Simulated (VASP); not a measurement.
# Ca3Si4Ir4 (I-43m) in VASP: a series of runs

The runs below take Ca3Si4Ir4 through single point, with PBEsol.

All numbers are computed with VASP 6.6.1; they aren't measurements. Logs are shortened: lines on timing, memory, paths and dates and some standing lists are left out, and cuts for length are marked.

## Step 1: The cell of the first run

The structure is cubic, space group I-43m (No. 217). Conventional cell: a = 7.417 Å, b = 7.417 Å, c = 7.417 Å, α = 90.00°, β = 90.00°, γ = 90.00°. Within 3.1 Å of Si (site symmetry 3m) lie 4 Ir at 2.28 to 2.44 Å and 3 Ca at 3.04 Å. Ir (site symmetry 3m) has 4 Si at 2.28 to 2.44 Å and 3 Ir at 2.89 Å and 3 Ca at 3.05 Å within 3.1 Å. Within 4.0 Å of Ca (site symmetry -42m) lie 8 Si at 3.04 to 3.58 Å and 8 Ir at 3.05 to 3.93 Å and 4 Ca at 3.71 Å.

## Step 2: Single point, PBEsol

INCAR reads:

```
  PREC = Accurate
  ENCUT = 500
  EDIFF = 1E-6
  ISMEAR = -1
  SIGMA = 0.1
  LREAL = F
  LASPH = T
  NELM = 120
  ALGO = Normal
  ISIF = 2
  LWAVE = F
  LCHARG = F
  GGA = PS
  NBANDS = 52
  GGA_COMPAT = F
```

KPOINTS reads:

```
Automatic mesh
0
Gamma
  4 4 4
```

POSCAR reads:

```
Ca3Si4Ir4
1.0
   -3.7085500000      3.7085500000      3.7085500000
    3.7085500000     -3.7085500000      3.7085500000
    3.7085500000      3.7085500000     -3.7085500000
Si Ir Ca
4 4 3
Direct
    0.6312000000      0.6312000000      0.6312000000
    0.3688000000      0.0000000000      0.0000000000
    0.0000000000      0.0000000000      0.3688000000
    0.0000000000      0.3688000000      0.0000000000
    0.2756200000      0.2756200000      0.2756200000
    0.7243800000      0.0000000000      0.0000000000
    0.0000000000      0.0000000000      0.7243800000
    0.0000000000      0.7243800000      0.0000000000
    0.0000000000      0.5000000000      0.5000000000
    0.5000000000      0.0000000000      0.5000000000
    0.5000000000      0.5000000000      0.0000000000
```

Potentials or basis: VASP PAW PBE potentials, release 64 (Si, Ir, Ca_sv).

Started as:

```sh
$ cat potpaw_PBE.64/Si/POTCAR potpaw_PBE.64/Ir/POTCAR potpaw_PBE.64/Ca_sv/POTCAR > POTCAR
$ mpirun -np 1 vasp_std > vasp.out
```

OUTCAR:

```text
PREC = Accurate
   ENCUT = 500
   EDIFF = 1E-6
   ISMEAR = -1
   LREAL = F
   LASPH = T
   NELM = 120
   ISIF = 2
   GGA = PS

 ion  position               nearest neighbor table
   1  0.631  0.631  0.631-   5 2.28   7 2.44   6 2.44   8 2.44   9 3.04  10 3.04  11 3.04
   2  0.369  0.000  0.000-   6 2.28   5 2.44   7 2.44   8 2.44  10 3.04  11 3.04   9 3.04
   3  0.000  0.000  0.369-   7 2.28   6 2.44   5 2.44   8 2.44   9 3.04  10 3.04  11 3.04
   4  0.000  0.369  0.000-   8 2.28   6 2.44   7 2.44   5 2.44   9 3.04  11 3.04  10 3.04
   5  0.276  0.276  0.276-   1 2.28   2 2.44   3 2.44   4 2.44   7 2.89   8 2.89   6 2.89   9 3.05
                            10 3.05  11 3.05
   6  0.724  0.000  0.000-   2 2.28   1 2.44   3 2.44   4 2.44   5 2.89   7 2.89   8 2.89   9 3.05
                            10 3.05  11 3.05
   7  0.000  0.000  0.724-   3 2.28   1 2.44   2 2.44   4 2.44   5 2.89   6 2.89   8 2.89  11 3.05
                             9 3.05  10 3.05
   8  0.000  0.724  0.000-   4 2.28   2 2.44   3 2.44   1 2.44   5 2.89   6 2.89   7 2.89  10 3.05
                             9 3.05  11 3.05
   9  0.000  0.500  0.500-   1 3.04   2 3.04   4 3.04   3 3.04   8 3.05   5 3.05   7 3.05   6 3.05

  10  0.500  0.000  0.500-   1 3.04   4 3.04   2 3.04   3 3.04   7 3.05   5 3.05   6 3.05   8 3.05

  11  0.500  0.500  0.000-   1 3.04   3 3.04   2 3.04   4 3.04   8 3.05   5 3.05   6 3.05   7 3.05

  LATTYP: Found a body centered cubic cell.
 ALAT       =     7.4171000000

  Lattice vectors:

 A1 = (  -3.7085500000,   3.7085500000,   3.7085500000)
 A2 = (   3.7085500000,  -3.7085500000,   3.7085500000)
 A3 = (   3.7085500000,   3.7085500000,  -3.7085500000)

Analysis of symmetry for initial positions (statically):
=====================================================================
 Subroutine PRICEL returns:
 Original cell was already a primitive cell.

 Routine SETGRP: Setting up the symmetry group for a
 body centered cubic supercell.

 Subroutine GETGRP returns: Found 24 space group operations
 (whereof 24 operations were pure point group operations)
 out of a pool of 48 trial point group operations.

The static configuration has the point symmetry T_d .

Analysis of symmetry for dynamics (positions and initial velocities):
=====================================================================
 Subroutine PRICEL returns:
 Original cell was already a primitive cell.

 Routine SETGRP: Setting up the symmetry group for a
 body centered cubic supercell.

 Subroutine GETGRP returns: Found 24 space group operations
 (whereof 24 operations were pure point group operations)
 out of a pool of 48 trial point group operations.

The dynamic configuration has the point symmetry T_d .

 Subroutine INISYM returns: Found 24 space group operations
 (whereof 24 operations are pure point group operations),
 and found     1 'primitive' translations

----------------------------------------------------------------------------------------

                                     Primitive cell

  volume of cell :     204.0198

  direct lattice vectors                    reciprocal lattice vectors
    -3.708550000  3.708550000  3.708550000     0.000000000  0.134823583  0.134823583
     3.708550000 -3.708550000  3.708550000     0.134823583  0.000000000  0.134823583
     3.708550000  3.708550000 -3.708550000     0.134823583  0.134823583  0.000000000

  length of vectors
     6.423397022  6.423397022  6.423397022     0.190669340  0.190669340  0.190669340

  position of ions in fractional coordinates (direct lattice)
     0.631200000  0.631200000  0.631200000
     0.368800000  0.000000000  0.000000000
     0.000000000  0.000000000  0.368800000
     0.000000000  0.368800000  0.000000000
     0.275620000  0.275620000  0.275620000
     0.724380000  0.000000000  0.000000000
     0.000000000  0.000000000  0.724380000
     0.000000000  0.724380000  0.000000000
     0.000000000  0.500000000  0.500000000
     0.500000000  0.000000000  0.500000000
     0.500000000  0.500000000  0.000000000

  ion indices of the primitive-cell ions
   primitive index   ion index
                 1           1
                 2           2
                 3           3
                 4           4
                 5           5
                 6           6
                 7           7
                 8           8
                 9           9
                10          10
                11          11

----------------------------------------------------------------------------------------

 KPOINTS: Automatic mesh

Automatic generation of k-mesh.
 Grid dimensions read from file:
 generate k-points for:    4    4    4

 Generating k-lattice:

  Cartesian coordinates                     Fractional coordinates (reciprocal lattice)
     0.000000000  0.033705896  0.033705896     0.250000000  0.000000000  0.000000000
     0.033705896  0.000000000  0.033705896     0.000000000  0.250000000  0.000000000
     0.033705896  0.033705896  0.000000000     0.000000000  0.000000000  0.250000000

  Length of vectors
     0.047667335  0.047667335  0.047667335

  Shift w.r.t. Gamma in fractional coordinates (k-lattice)
     0.000000000  0.000000000  0.000000000

 Subroutine IBZKPT returns following result:
 ===========================================

 Found      8 irreducible k-points:

 Following reciprocal coordinates:
            Coordinates               Weight
  0.000000  0.000000  0.000000      1.000000
  0.250000  0.000000  0.000000     12.000000
  0.500000  0.000000  0.000000      6.000000
  0.250000  0.250000  0.000000     24.000000
  0.250000  0.250000  0.250000      2.000000
 -0.250000  0.250000  0.250000      6.000000
  0.500000  0.500000  0.250000     12.000000
  0.500000  0.500000  0.500000      1.000000
   k-points           NKPTS =      8   k-points in BZ     NKDIM =      8   number of bands    NBANDS=     52
   number of dos      NEDOS =    301   number of ions     NIONS =     11
   total plane-waves  NPLWV = 110592
   dimension x,y,z NGX =    48 NGY =   48 NGZ =   48
   dimension x,y,z NGXF=    96 NGYF=   96 NGZF=   96
   ions per type =               4   4   3
   NGX,Y,Z   is equivalent  to a cutoff of  12.42, 12.42, 12.42 a.u.
   NGXF,Y,Z  is equivalent  to a cutoff of  24.85, 24.85, 24.85 a.u.
 SYSTEM =  unknown system
   PREC   = accura    normal or accurate (medium, high low for compatibility)
   ISTART =      0    job   : 0-new  1-cont  2-samecut
   ICHARG =      2    charge: 1-file 2-atom 10-const
   ISPIN  =      1    spin polarized calculation?
   LNONCOLLINEAR =      F non collinear calculations
   LSORBIT =      F    spin-orbit coupling
   LASPH  =      T    aspherical Exc in radial PAW
   ENCUT  =  500.0 eV  36.75 Ry    6.06 a.u.  11.71 11.71 11.71*2*pi/ulx,y,z
   NELM   =    120;   NELMIN=  2; NELMDL= -5     # of ELM steps
   EDIFF  = 0.1E-05   stopping-criterion for ELM
   LREAL  =      F    real-space projection
   EDIFFG = 0.1E-04   stopping-criterion for IOM
   NSW    =      0    number of steps for IOM
   IBRION =     -1    ionic relax: 0-MD 1-quasi-New 2-CG
   NFREE  =      0    steps in history (QN), initial steepest desc. (CG)
   ISIF   =      2    stress and relaxation
   ISYM   =      2    0-nonsym 1-usesym 2-fastsym
   POTIM  = 0.5000    time-step for ionic-motion
   TEBEG  =    0.0;   TEEND  =   0.0 temperature during run
   PSTRESS=    0.0 pullay stress
   NELECT =      82.0000    total number of electrons
   NUPDOWN=      -1.0000    fix difference up-down
   EMIN   =  10.00;   EMAX   =-10.00  energy-range for DOS
   EFERMI =   0.00;   METHOD = LEGACY
   ISMEAR =    -1;   SIGMA  =   0.10  broadening in eV -4-tet -1-fermi 0-gaus
   EFERMI_NEDOS =   21; number of points for ismear=-14 and -15
   IALGO  =     38    algorithm
   IMIX   =      4    mixing-type and parameters
     AMIX     =   0.40;   BMIX     =  1.00
     AMIX_MAG =   1.60;   BMIX_MAG =  1.00
  volume/ion in A,a.u.               =      18.55       125.16
  Fermi-wavevector in a.u.,A,eV,Ry     =   1.208153  2.283078 19.859526  1.459634
  Thomas-Fermi vector in A             =   2.343769
   LORBIT       =      0    0 simple, 1 ext, 2 COOP (PROOUT), +10 PAW based schemes
   GGA     = PS    functional components
   LHFCALC =     F    Hartree Fock is set to
   AEXX    =    0.0000 exact exchange contribution
   IVDW    =     0    specifies the selected vdW correction
   LEPSILON=     F    determine dielectric tensor
   LRPA    =     F    only Hartree local field effects (RPA)
 non-spin polarized calculation
  energy-cutoff  :      500.00
  volume of cell :      204.02
 maximum number of plane-waves:      5233
 NGX is ok and might be reduce to    48
   NGX = 23   NGY = 23   NGZ = 23

 number of electron      82.0000007 magnetization

 Free energy of the ion-electron system (eV)
  ---------------------------------------------------
  ext. energy  EPLUGINS =         0.00000000
  ---------------------------------------------------
  free energy    TOTEN  =       -78.54267738 eV

  energy without entropy =      -78.38660540  energy(sigma->0) =      -78.46464139

 E-fermi :   6.4995     XC(G=0): -10.9914

 val. band max:        6.4645060527   @ k =   0.5000   0.0000   0.0000
 cond. band min:       6.6352955897   @ k =  -0.2500   0.2500   0.2500
 fundamental gap:      0.1707895370
 Fermi energy:         6.4995103733

 k-point     1 :       0.0000    0.0000    0.0000
  band No.  band energies     occupation
      1     -33.9984      2.00000
      2     -33.9826      2.00000
      3     -33.9826      2.00000
      4     -15.2374      2.00000
      5     -15.2374      2.00000
      6     -15.2374      2.00000
[... 44 lines left out ...]
     51      10.0882      0.00000
     52      10.1526      0.00000
[... 383 lines left out ...]
     51       9.6732      0.00000
     52      10.0970      0.00000

------------------------ aborting loop because EDIFF is reached ----------------------------------------

  FORCE on cell =-STRESS in cart. coord.  units (eV):
  Direction    XX          YY          ZZ          XY          YZ          ZX
  --------------------------------------------------------------------------------------
  -------------------------------------------------------------------------------------
  Total       -1.0075411     -1.0075411     -1.0075411      0.0000000      0.0000000      0.0000000
  in kB       -7.9122674     -7.9122674     -7.9122674      0.0000000      0.0000000      0.0000000
  external PRESSURE =      -7.9122674 kB  Pullay stress =       0.0000000 kB

 VOLUME and BASIS-vectors are now :
 -----------------------------------------------------------------------------
  energy-cutoff  :      500.00
  volume of cell :      204.02
      direct lattice vectors                 reciprocal lattice vectors
    -3.708550000  3.708550000  3.708550000     0.000000000  0.134823583  0.134823583
     3.708550000 -3.708550000  3.708550000     0.134823583  0.000000000  0.134823583
     3.708550000  3.708550000 -3.708550000     0.134823583  0.134823583  0.000000000

 POSITION                                       TOTAL-FORCE (eV/Angst)
 -----------------------------------------------------------------------------------
      2.34084      2.34084      2.34084         0.055318      0.055318      0.055318
     -1.36771      1.36771      1.36771         0.055318     -0.055318     -0.055318
      1.36771      1.36771     -1.36771        -0.055318     -0.055318      0.055318
      1.36771     -1.36771      1.36771        -0.055318      0.055318     -0.055318
      1.02215      1.02215      1.02215        -0.023822     -0.023822     -0.023822
     -2.68640      2.68640      2.68640        -0.023822      0.023822      0.023822
      2.68640      2.68640     -2.68640         0.023822      0.023822     -0.023822
      2.68640     -2.68640      2.68640         0.023822     -0.023822      0.023822
      3.70855      0.00000      0.00000        -0.000000     -0.000000      0.000000
      0.00000      3.70855      0.00000        -0.000000     -0.000000      0.000000
      0.00000      0.00000      3.70855        -0.000000     -0.000000      0.000000
 -----------------------------------------------------------------------------------
    total drift:                               -0.000001     -0.000001     -0.000001

  FREE ENERGIE OF THE ION-ELECTRON SYSTEM (eV)
  ---------------------------------------------------
  free  energy   TOTEN  =       -78.5426773845 eV

  energy  without entropy=      -78.3866054008  energy(sigma->0) =      -78.46464139
```

Wall time 2.5 min (1 thread of Intel Xeon 8481C, shared host); peak memory 0.36 GiB.

What came out:

| Quantity | Value |
| --- | --- |
| Free energy | -78.5427 eV |
| Pressure | -0.8 GPa |
| Largest force | 0.096 eV/Å |
| Band gap on the k mesh | zero (bands 41 and 42 overlap by 1.04 eV) |

Forces in eV/Å, atoms in the order of the input:
```
Si   0.055  0.055  0.055
Si   0.055 -0.055 -0.055
Si  -0.055 -0.055  0.055
Si  -0.055  0.055 -0.055
Ir  -0.024 -0.024 -0.024
Ir  -0.024  0.024  0.024
Ir   0.024  0.024 -0.024
Ir   0.024 -0.024  0.024
Ca   0.000  0.000  0.000
Ca   0.000  0.000  0.000
Ca   0.000  0.000  0.000
```

Levels at points of the mesh, in eV from the Fermi level:
| k point | band 38 | band 39 | band 40 | band 41 | band 42 | band 43 | band 44 | band 45 |
| --- | --- | --- | --- | --- | --- | --- | --- | --- |
| (0.00, 0.00, 0.00) | -0.91 | -0.91 | -0.91 | 0.16 | 0.16 | 1.24 | 1.24 | 1.24 |
| (0.50, 0.00, 0.00) | -1.58 | -1.21 | -0.76 | -0.04 | 0.89 | 1.09 | 1.27 | 1.35 |
| (0.50, 0.50, 0.50) | -1.19 | -1.19 | -0.89 | -0.89 | -0.89 | 2.25 | 2.77 | 2.77 |

Caveat: the PAW data sets were made with another functional, which shifts forces and pressure a little; spin-orbit coupling is left out, which moves the levels of the heavy elements.

## Step 3: Single point, PBEsol

INCAR reads:

```
SYSTEM = Ca3Si4Ir4
  PREC = Accurate
  ENCUT = 500
  EDIFF = 1E-6
  ISMEAR = -1
  SIGMA = 0.01
  LREAL = .False.
  LASPH = .True.
  NELM = 120
  ALGO = Normal
  ISIF = 2
  LWAVE = .False.
  LCHARG = .False.
  GGA = PS
  NBANDS = 52
  GGA_COMPAT = .False.
```

KPOINTS reads:

```
regular mesh
0
Gamma
  4 4 4
  0 0 0
```

POSCAR is that of step 2.

Potentials or basis: VASP PAW PBE potentials, release 64 (Si, Ir, Ca_sv).

Started as:

```sh
$ cat potpaw_PBE.64/Si/POTCAR potpaw_PBE.64/Ir/POTCAR potpaw_PBE.64/Ca_sv/POTCAR > POTCAR
$ mpirun -np 1 vasp_std > vasp.out
```

OUTCAR:

```text
SYSTEM = Ca3Si4Ir4
   PREC = Accurate
   ENCUT = 500
   EDIFF = 1E-6
   ISMEAR = -1
   LREAL = .False.
   LASPH = .True.
   NELM = 120
   ISIF = 2
   GGA = PS

 ion  position               nearest neighbor table
   1  0.631  0.631  0.631-   5 2.28   7 2.44   6 2.44   8 2.44   9 3.04  10 3.04  11 3.04
   2  0.369  0.000  0.000-   6 2.28   5 2.44   7 2.44   8 2.44  10 3.04  11 3.04   9 3.04
   3  0.000  0.000  0.369-   7 2.28   6 2.44   5 2.44   8 2.44   9 3.04  10 3.04  11 3.04
   4  0.000  0.369  0.000-   8 2.28   6 2.44   7 2.44   5 2.44   9 3.04  11 3.04  10 3.04
   5  0.276  0.276  0.276-   1 2.28   2 2.44   3 2.44   4 2.44   7 2.89   8 2.89   6 2.89   9 3.05
[... 654 lines left out ...]
 VOLUME and BASIS-vectors are now :
 -----------------------------------------------------------------------------
  energy-cutoff  :      500.00
  volume of cell :      204.02
      direct lattice vectors                 reciprocal lattice vectors
    -3.708550000  3.708550000  3.708550000     0.000000000  0.134823583  0.134823583
     3.708550000 -3.708550000  3.708550000     0.134823583  0.000000000  0.134823583
     3.708550000  3.708550000 -3.708550000     0.134823583  0.134823583  0.000000000

 POSITION                                       TOTAL-FORCE (eV/Angst)
 -----------------------------------------------------------------------------------
      2.34084      2.34084      2.34084         0.055956      0.055956      0.055956
     -1.36771      1.36771      1.36771         0.055956     -0.055956     -0.055956
      1.36771      1.36771     -1.36771        -0.055956     -0.055956      0.055956
      1.36771     -1.36771      1.36771        -0.055956      0.055956     -0.055956
      1.02215      1.02215      1.02215        -0.025401     -0.025401     -0.025401
     -2.68640      2.68640      2.68640        -0.025401      0.025401      0.025401
      2.68640      2.68640     -2.68640         0.025401      0.025401     -0.025401
      2.68640     -2.68640      2.68640         0.025401     -0.025401      0.025401
      3.70855      0.00000      0.00000         0.000000     -0.000000      0.000000
      0.00000      3.70855      0.00000         0.000000     -0.000000     -0.000000
      0.00000      0.00000      3.70855         0.000000     -0.000000      0.000000
 -----------------------------------------------------------------------------------
    total drift:                               -0.000001     -0.000001     -0.000001

  FREE ENERGIE OF THE ION-ELECTRON SYSTEM (eV)
  ---------------------------------------------------
  free  energy   TOTEN  =       -78.4444481626 eV

  energy  without entropy=      -78.4376114218  energy(sigma->0) =      -78.44102979
```

OSZICAR:

```text
N       E                     dE             d eps       ncg     rms          rms(c)
DAV:   1     0.751291966887E+03    0.75129E+03   -0.35963E+04   832   0.146E+03
DAV:   2    -0.105559220868E+02   -0.76185E+03   -0.72581E+03   832   0.449E+02
DAV:   3    -0.774602321459E+02   -0.66904E+02   -0.63865E+02  1216   0.113E+02
DAV:   4    -0.819268201679E+02   -0.44666E+01   -0.44321E+01  1456   0.272E+01
DAV:   5    -0.821137727970E+02   -0.18695E+00   -0.18671E+00  1248   0.412E+00    0.291E+01
DAV:   6    -0.796004079410E+02    0.25134E+01   -0.23043E+01  1216   0.260E+01    0.763E+00
DAV:   7    -0.787037818668E+02    0.89663E+00   -0.57521E+00  1192   0.132E+01    0.693E+00
DAV:   8    -0.784562543009E+02    0.24753E+00   -0.55565E-01  1288   0.442E+00    0.101E+00
DAV:   9    -0.784449966700E+02    0.11258E-01   -0.76143E-02  1416   0.135E+00    0.419E-01
DAV:  10    -0.784443126516E+02    0.68402E-03   -0.74274E-03  1208   0.445E-01    0.154E-01
DAV:  11    -0.784444353039E+02   -0.12265E-03   -0.12534E-03  1320   0.177E-01    0.394E-02
DAV:  12    -0.784444498929E+02   -0.14589E-04   -0.16244E-04  1232   0.584E-02    0.182E-02
DAV:  13    -0.784444473575E+02    0.25354E-05   -0.30195E-05  1144   0.293E-02    0.673E-03
DAV:  14    -0.784444481626E+02   -0.80508E-06   -0.30511E-06   880   0.803E-03
   1 F= -.78444448E+02 E0= -.78441030E+02  d E =-.683674E-02
```

Wall time 2.3 min (1 thread of Intel Xeon 8481C, shared host); peak memory 0.35 GiB.

Results:

```
Free energy            : -78.4444 eV
Pressure               : -0.8 GPa
Largest force          : 0.097 eV/Å
Band gap on the k mesh : zero (bands 41 and 42 overlap by 1.04 eV)
```

Forces on the atoms (eV/Å):
```
Si   0.056  0.056  0.056
Si   0.056 -0.056 -0.056
Si  -0.056 -0.056  0.056
Si  -0.056  0.056 -0.056
Ir  -0.025 -0.025 -0.025
Ir  -0.025  0.025  0.025
Ir   0.025  0.025 -0.025
Ir   0.025 -0.025  0.025
Ca   0.000  0.000  0.000
Ca   0.000  0.000  0.000
Ca   0.000  0.000  0.000
```

Caveat: the PAW data sets were made with another functional, which shifts forces and pressure a little; spin-orbit coupling is left out, which moves the levels of the heavy elements.

The gap in the log of VASP goes by the Fermi energy; the results here count the filled bands.